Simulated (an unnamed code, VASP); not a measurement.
**Cross-check of Te2W between VASP and the unnamed code**

Wanted: the spread between two codes on one cell, functional and k mesh. Of the first pair: The structure shown is the start of the unnamed-code relaxation below; VASP solves that cell, so the two are compared at the walk's first step.

Calculated with the unnamed code; plane waves, with VASP 6.6.1 beside it; PBE.

## 1. The structure

The cell holds 3 atoms: 1 W and 2 Te. Cell: a = 3.620 Å, b = 3.620 Å, c = 31.080 Å, α = 90.0°, β = 90.0°, γ = 120.0°. Vacuum lies along c. The height across the vacuum is the one that the program set for its solve, not the one typed.

## 2. The unnamed code: relaxation, PBE

The unnamed code runs on its default PAW (the set named soft_2) files.

The two programs are compared at the cell with which this relaxation starts, whose forces are those of its first step.

input.yaml reads:

```yaml
crystal:
  lattice:
    - [3.61984601, 0.0, 0.0]
    - [-1.80992301, 3.13487861, 0.0]
    - [0.0, 0.0, 19.579974]
  atoms:
    - { symbol: W, position: [0.66666667, 0.33333333, 0.5] }
    - { symbol: Te, position: [0.0, 0.0, 0.59295001] }
    - { symbol: Te, position: [0.0, 0.0, 0.40704999] }
  periodic: [true, true, false]
kpoints:
  mp_grid: { grid: [9, 9, 1] }
scf:
  occupations: { method: fermi_dirac, width: 0.05 }
hamiltonian:
  xc: pbe
  pseudopotentials: { kind: paw }
output:
  forces: true
  stress: true
relax:
  f_tol: 0.02
  max_steps: 50
  cell: {}
```

Run with:

```
$ dft run input.yaml --threads 4 --pin off --max-ram 8192MiB --backend cpu --events-out ev --progress --plain --runs-dir out
```

Numbers of over 12 decimals in the logs are rounded to 6 here.

The program printed:

```text
Warning: crystal.periodic: the lattice vector that does not repeat stood 0.000° off the slab's normal, 19.580 Å along it as the deck builds it. The run solves the slab on a vector along the normal, 31.080 Å long, with every atom where it was (on the deck's vector they left 15.94 Å outside them, and the widest stretch free of ions among them is 1.82 Å). A fractional position that the run reports is one of the run's ce [...]
crystal.periodic: the lattice vector that does not repeat stood 0.000° off the slab's normal, 19.580 Å along it as the deck builds it. The run solves the slab on a vector along the normal, 31.080 Å long, with every atom where it was (on the deck's vector they left 15.94 Å outside them, and the widest stretch free of ions among them is 1.82 Å). A fractional position that the run reports is one of the run's cell, which [...]
Engine: dft, x86_64-unknown-linux-gnu
Pseudopotentials: kind: paw
Pseudopotential: W, paw, valence charge 14, recommended cutoff 420 eV (normal), W.paw
Pseudopotential: Te, paw, valence charge 16, recommended cutoff 420 eV (normal), Te.paw
Functional definition: PBE
  parameter kappa = 0.804
  parameter beta = 0.066725
  exchange = pbe_x(kappa = kappa, mu = beta*pi^2/3)
  correlation = pbe_c(beta = beta)
Crystal: 3 atoms, lattice volume = 352.687 Å³
Basis set: ecut = 420 eV, 6787 PW (Γ), exchange–correlation on 50×50×432 points (8 copies of the dense FFT grid, shifted against one another)
Bands: 28, of which v1, the nominal top of the filled ones, is band 23 counted from 1 (22 counted from 0)
Symmetry: 12 space group operations
Space group: P-6m2 (ITA 187), of the structure as read, at distance tolerance 7.1e-5 Å
k-points: 12 of 81 (time reversal used)
Non-local potential: W, projectors of the file, l = 0: 3, l = 1: 2, l = 2: 2, l = 3: 1
Non-local potential: Te, projectors of the file, l = 0: 2, l = 1: 2, l = 2: 2, l = 3: 2
PAW form: soft (Blöchl's): semilocal exchange-correlation on the pseudo side does not see the compensation charge
PAW one-centre angular grid: W, 590 points (default); XC on 64 Gauss nodes
PAW one-centre angular grid: Te, 590 points (default); XC on 64 Gauss nodes
Initial density: superposition of atomic densities (neutral atoms: chi_scale 0, normalization atom), corrected by the library's trained network
Initial wavefunctions: pseudopotential atomic-orbital guess
Functional: x = pbe(κ = 0.804, μ = 0.219515), c = pbe(β = 0.066725)
SCF iter   1: F=—  HF=-24344.891993 eV  |F-HF|=—  |Δ(HF+E_count)|=         —  Δρ=1.99e-3  dr2=6.29e-3  ethr=1.77e-3  ⟨swp⟩=14.8  Hψ=2441  notcnv=0
preconditioner: auto → Resta (q_TF=auto, 1.943 Å⁻¹)  ε∞=2.3  [insulator: Δε(μ)=0.955 eV  Ē_g=7.267 eV  σ=0.050 eV  W_gap=1.00  n_scr=18 (ndim 8)  ℏωp=8.4 eV  f_vac=0.752  D(μ)=0.00/eV (n_scr^D=0)  ε∞_Penn≈2.3  vacuum switching on, ρ_ref=3.8e-3 e/Å³]
[...]
SCF iter   5: F=—  HF=-24344.929395 eV  |F-HF|=—  |Δ(HF+E_count)|=   2.04e-5  Δρ=4.21e-5  dr2=1.09e-5  ethr=4.78e-7  ⟨swp⟩=3.3  Hψ=663  notcnv=0
SCF iter   6: F=—  HF=-24344.929403 eV  |F-HF|=—  |Δ(HF+E_count)|=   8.71e-6  Δρ=9.54e-6  dr2=5.56e-7  ethr=2.36e-8  ⟨swp⟩=3.0  Hψ=533  notcnv=0
SCF iter   7: F=—  HF=-24344.929482 eV  |F-HF|=—  |Δ(HF+E_count)|=   7.87e-5  Δρ=2.55e-6  dr2=4.83e-8  ethr=1.21e-9  ⟨swp⟩=3.6  Hψ=749  notcnv=0
SCF iter   8: F=—  HF=-24344.929482 eV  |F-HF|=—  |Δ(HF+E_count)|=   8.50e-9  Δρ=5.20e-7  dr2=3.45e-9  ethr=1.05e-10  ⟨swp⟩=3.5  Hψ=641  notcnv=0
SCF iter   9: F=—  HF=-24344.929482 eV  |F-HF|=—  |Δ(HF+E_count)|=   1.72e-9  Δρ=8.26e-8  dr2=2.23e-11  ethr=7.50e-12  ⟨swp⟩=2.8  Hψ=523  notcnv=0
SCF iter  10: F=-24344.929482 eV  HF=-24344.929482 eV  |F-HF|=3.64e-12  |Δ(HF+E_count)|=  5.38e-10  Δρ=2.57e-8  dr2=3.64e-12  ethr=1.00e-12  ⟨swp⟩=11.2  Hψ=2397  notcnv=0
SCF 3 converged in 10 iterations: F = -24344.929482 eV  dr2 = 3.64e-12
relax step   3: F+E_penalty+E_count = -24344.92948197 eV  Δ(F+E_penalty+E_count) = -2.893e-2 eV  max|allowed force component| = 7.694e-2 eV/Å  Δτ_max = 0.0111 Å  P = -0.913 N/m  Ω = 345.900 Å³  energy of the carried Pulay correction = +3.058e-4 eV  fix = [c, alpha, beta]  reactions: c -0.000 N/m  (10 SCF iters, accepted)
[...]
relax step   4: F+E_penalty+E_count = -24344.93394973 eV  Δ(F+E_penalty+E_count) = -4.468e-3 eV  max|allowed force component| = 2.028e-2 eV/Å  Δτ_max = 0.0086 Å  P = +0.123 N/m  Ω = 339.683 Å³  energy of the carried Pulay correction = +5.912e-4 eV  fix = [c, alpha, beta]  reactions: c +0.000 N/m  (6 SCF iters, dr2 threshold 3.00e-7 eV, accepted)
[...]
relax step   5: F+E_penalty+E_count = -24344.93410185 eV  Δ(F+E_penalty+E_count) = -1.521e-4 eV  max|allowed force component| = 4.768e-3 eV/Å  Δτ_max = 0.0041 Å  P = +0.003 N/m  Ω = 340.799 Å³  energy of the carried Pulay correction = +5.396e-4 eV  fix = [c, alpha, beta]  reactions: c +0.000 N/m  (6 SCF iters, dr2 threshold 2.57e-8 eV, accepted)
[...]
relax step   6: F+E_penalty+E_count = -24344.93355463 eV  Δ(F+E_penalty+E_count) = +5.472e-4 eV  max|allowed force component| = 4.868e-3 eV/Å  Δτ_max = 0.0000 Å  P = +0.003 N/m  Ω = 340.799 Å³  fix = [c, alpha, beta]  reactions: c +0.000 N/m  stress off target by 2.93e-3 N/m on what of the cell is left free  SCF on the basis re-selected at this cell (its energy is not comparable with the rows above)  (7 SCF iters)
basis re-selected at this cell: Δ(F+E_penalty+E_count) = +5.472e-4 eV, ΔP = -0.000 N/m vs the last step (what re-selecting the basis moved, of the pressure what is left beyond the Pulay correction that the steps carried, after the strain that the cell walked since its last selection, with what the two solves' SCF thresholds leave and, on support functions, any second-order correction that the steps lacked; it is no measure of the basis error at this ecutwfc). The dense FFT grid was sized anew with the basis: this SCF ran on 24×24×216 points, the steps before it on 25×25×216, so part of this shift can come from that change (see relax.cell in the input reference). [rest of the remark cut]
SCF converged after 7 iterations
Free energy (F): -24344.933555 eV
Harris-Foulkes:  -24344.933555 eV  (|F-HF|=1.46e-10)
Internal energy: -24344.933553 eV  (E = F + TS)
E sigma→0 (E₀):  -24344.933554 eV
Entropy (-TS):   -0.000001 eV (-0.000 meV/atom)
Fermi energy:    -4.149693 eV
--- Per-component energies (eV) ---
  E_band       = -1405.611882
  E_kinetic    = 811.696000
  E_local      = -106616.580310  (includes V_loc(G=0)·N_el)
  E_nonlocal   = -618.345239
  E_hartree    = 53175.569965
  E_xc         = -515.124994
  E_vxc        = -446.634135  (∫ρ·V_xc dr)
  E_paw        = -17888.442944  (= ΣΔE_a)
  E_vpaw       = -886.887598  (= ΣTr[D̂ρ^β])
  E_aug_tail   = -0.000422  (compensation charges beyond the density's cutoff)
  E_ewald      = 47306.294390
  E_smearing   = -0.000001  (= −TS)
  E_closure    = -0.000000  (closes the sum)
  Σ components = -24344.933555   (vs F -24344.933555, Δ=0.00e0)
--- Forces (eV/Å), atoms counted from 1 ---
  atom   1  W      0.00000000     0.00000000    -0.00000000
  atom   2  Te    -0.00000000    -0.00000000     0.00486795
  atom   3  Te    -0.00000000    -0.00000000    -0.00486795
  max |Σ_I F_I| component: 1.16e-17 eV/Å
--- 2D stress c σ (N/m, compression-positive) ---
        0.002927       0.000000      -0.000000
        0.000000       0.002927      -0.000000
       -0.000000      -0.000000       0.000000
  P = ½ c Tr σ = 0.0029 N/m
--- Relaxed structure (5 steps of the walk, 4 accepted, 1 SCFs on fresh bases) ---
  F+E_penalty+E_count = -24344.93355463 eV   max|allowed force component| = 4.868e-3 eV/Å   (the final SCF, on the basis selected at the relaxed cell)
  cell:  # Å, volume = 340.7989 Å³
    - [3.558315, 2.8376819495417877e-9, 0]
    - [-1.779158, 3.081591, 0]
    - [0, 0, 31.079835]
  atoms:
    - { symbol: W, position: [0.666667, 0.333333, 0.314995] }
    - { symbol: Te, position: [-8.631744805675922e-17, 6.167905696954367e-17, 0.373343] }
    - { symbol: Te, position: [-8.638391137533067e-17, 6.167905696960488e-17, 0.256646] }
```

It took 18 s on 4 threads of Intel Xeon Platinum 8488C (Sapphire Rapids), shared host; peak memory 0.72 GiB.

The column dr2 measures how far the density is from self-consistency, as an energy; F and HF (Harris–Foulkes) agree once it is small.

## 3. VASP: single point, PBE, start cell, pair 1

The same cell, functional, mesh and smearing now go to VASP, with its own data sets.

Lines of VASP's logs that name or quote its potential files are left out.

INCAR reads:

```
SYSTEM = Te2W
PREC = Accurate
ENCUT = 520
EDIFF = 1E-06
NELM = 120
ISMEAR = -1
SIGMA = 0.05
LREAL = .FALSE.
ALGO = Normal
GGA = PE
NBANDS = 15
LASPH = .TRUE.
LORBIT = 11
LWAVE = .FALSE.
LCHARG = .FALSE.
ISIF = 2
LDIPOL = .TRUE.
IDIPOL = 3
DIPOL = 0.5 0.5 0.315
LVHAR = .TRUE.
GGA_COMPAT = .FALSE.
EFERMI = MIDGAP
NELMDL = -8
KPAR = 2
```

POSCAR reads:

```
Te2W
1.0
    3.6198460000      0.0000000000      0.0000000000
   -1.8099230000      3.1348790000      0.0000000000
    0.0000000000      0.0000000000     31.0798350000
W Te
1 2
Direct
    0.6666667198      0.3333334397      0.3149948190
    0.0000000000      0.0000000000      0.3735523692
    0.0000000000      0.0000000000      0.2564372687
```

KPOINTS reads:

```
Automatic mesh
0
Gamma
9 9 1
0 0 0
```

The projector-augmented-wave data sets are W and Te (PBE family, release 64).

Run with:

```
$ mpirun -np 2 vasp_std
```

The program printed:

```text
[banner, memory and clock lines left out]
running    2 mpi-ranks, on    1 nodes
 distrk:  each k-point on    1 cores,    2 groups
 distr:  one band on    1 cores,    1 groups

 POSCAR found type information on POSCAR W Te
 POSCAR found :  2 types and       3 ions
 LDA part: xc-table for (Slater+PW92), standard interpolation
 POSCAR, INCAR and KPOINTS ok, starting setup
 FFT: planning ... GRIDC
 FFT: planning ... GRID_SOFT
 FFT: planning ... GRID
 WAVECAR not read
 entering main loop
       N       E                     dE             d eps       ncg     rms          rms(c)
DAV:   1     0.115402770396E+03    0.11540E+03   -0.51618E+03   360   0.813E+02
DAV:   2    -0.602132128290E+01   -0.12142E+03   -0.11348E+03   621   0.135E+02
DAV:   3    -0.198214641678E+02   -0.13800E+02   -0.13617E+02   514   0.552E+01
DAV:   4    -0.202490867886E+02   -0.42762E+00   -0.42483E+00   490   0.126E+01
DAV:   5    -0.202609791727E+02   -0.11892E-01   -0.11889E-01   537   0.201E+00
DAV:   6    -0.202612717479E+02   -0.29258E-03   -0.29257E-03   515   0.254E-01
DAV:   7    -0.202612748003E+02   -0.30524E-05   -0.30524E-05   563   0.274E-02
DAV:   8    -0.202612748690E+02   -0.68667E-07   -0.68564E-07   425   0.351E-03    0.174E+01
DAV:   9    -0.196894449847E+02    0.57183E+00   -0.21761E+00   533   0.930E+00    0.809E+00
DAV:  10    -0.196155925379E+02    0.73852E-01   -0.16903E+00   458   0.864E+00    0.457E+00
DAV:  11    -0.194438575021E+02    0.17174E+00   -0.26728E-01   458   0.393E+00    0.916E-01
DAV:  12    -0.194416624526E+02    0.21950E-02   -0.72760E-02   479   0.157E+00    0.352E-01
DAV:  13    -0.194400242689E+02    0.16382E-02   -0.37621E-03   493   0.441E-01    0.327E-01
DAV:  14    -0.194395617092E+02    0.46256E-03   -0.66173E-04   486   0.148E-01    0.210E-01
[...]
DAV:  19    -0.194396651995E+02   -0.99719E-04   -0.61424E-06   423   0.133E-02    0.944E-03
DAV:  20    -0.194397214832E+02   -0.56284E-04   -0.76045E-06   409   0.962E-03    0.106E-02
DAV:  21    -0.194397421339E+02   -0.20651E-04   -0.11210E-06   415   0.642E-03    0.355E-03
DAV:  22    -0.194397551997E+02   -0.13066E-04   -0.54631E-07   307   0.330E-03    0.221E-03
DAV:  23    -0.194397569560E+02   -0.17563E-05   -0.92570E-08   383   0.195E-03    0.190E-03
DAV:  24    -0.194397617446E+02   -0.47886E-05   -0.22227E-07   292   0.224E-03    0.132E-03
DAV:  25    -0.194397634749E+02   -0.17303E-05   -0.44466E-08   327   0.132E-03    0.162E-03
DAV:  26    -0.194397636432E+02   -0.16832E-06   -0.90710E-09   341   0.513E-04
   1 F= -.19439764E+02 E0= -.19439761E+02  d E =-.463937E-05
```

(Part 1 of 2 ends here.)

[Lines on the potential files, build, host, timing and source positions are cut from VASP's logs without a mark.]

[Logs are printed without paths, hosts, clocks, repeated set-up lines and the standing remarks that a program may print on its own settings, such as how far it seeks lower states.]

[Hosts, paths, dates, database ids (printed as entryN), source tags and the programs' standing remarks are cut or masked in the printed files.]

[VASP runs that did not converge can be left out without a line of their own.]
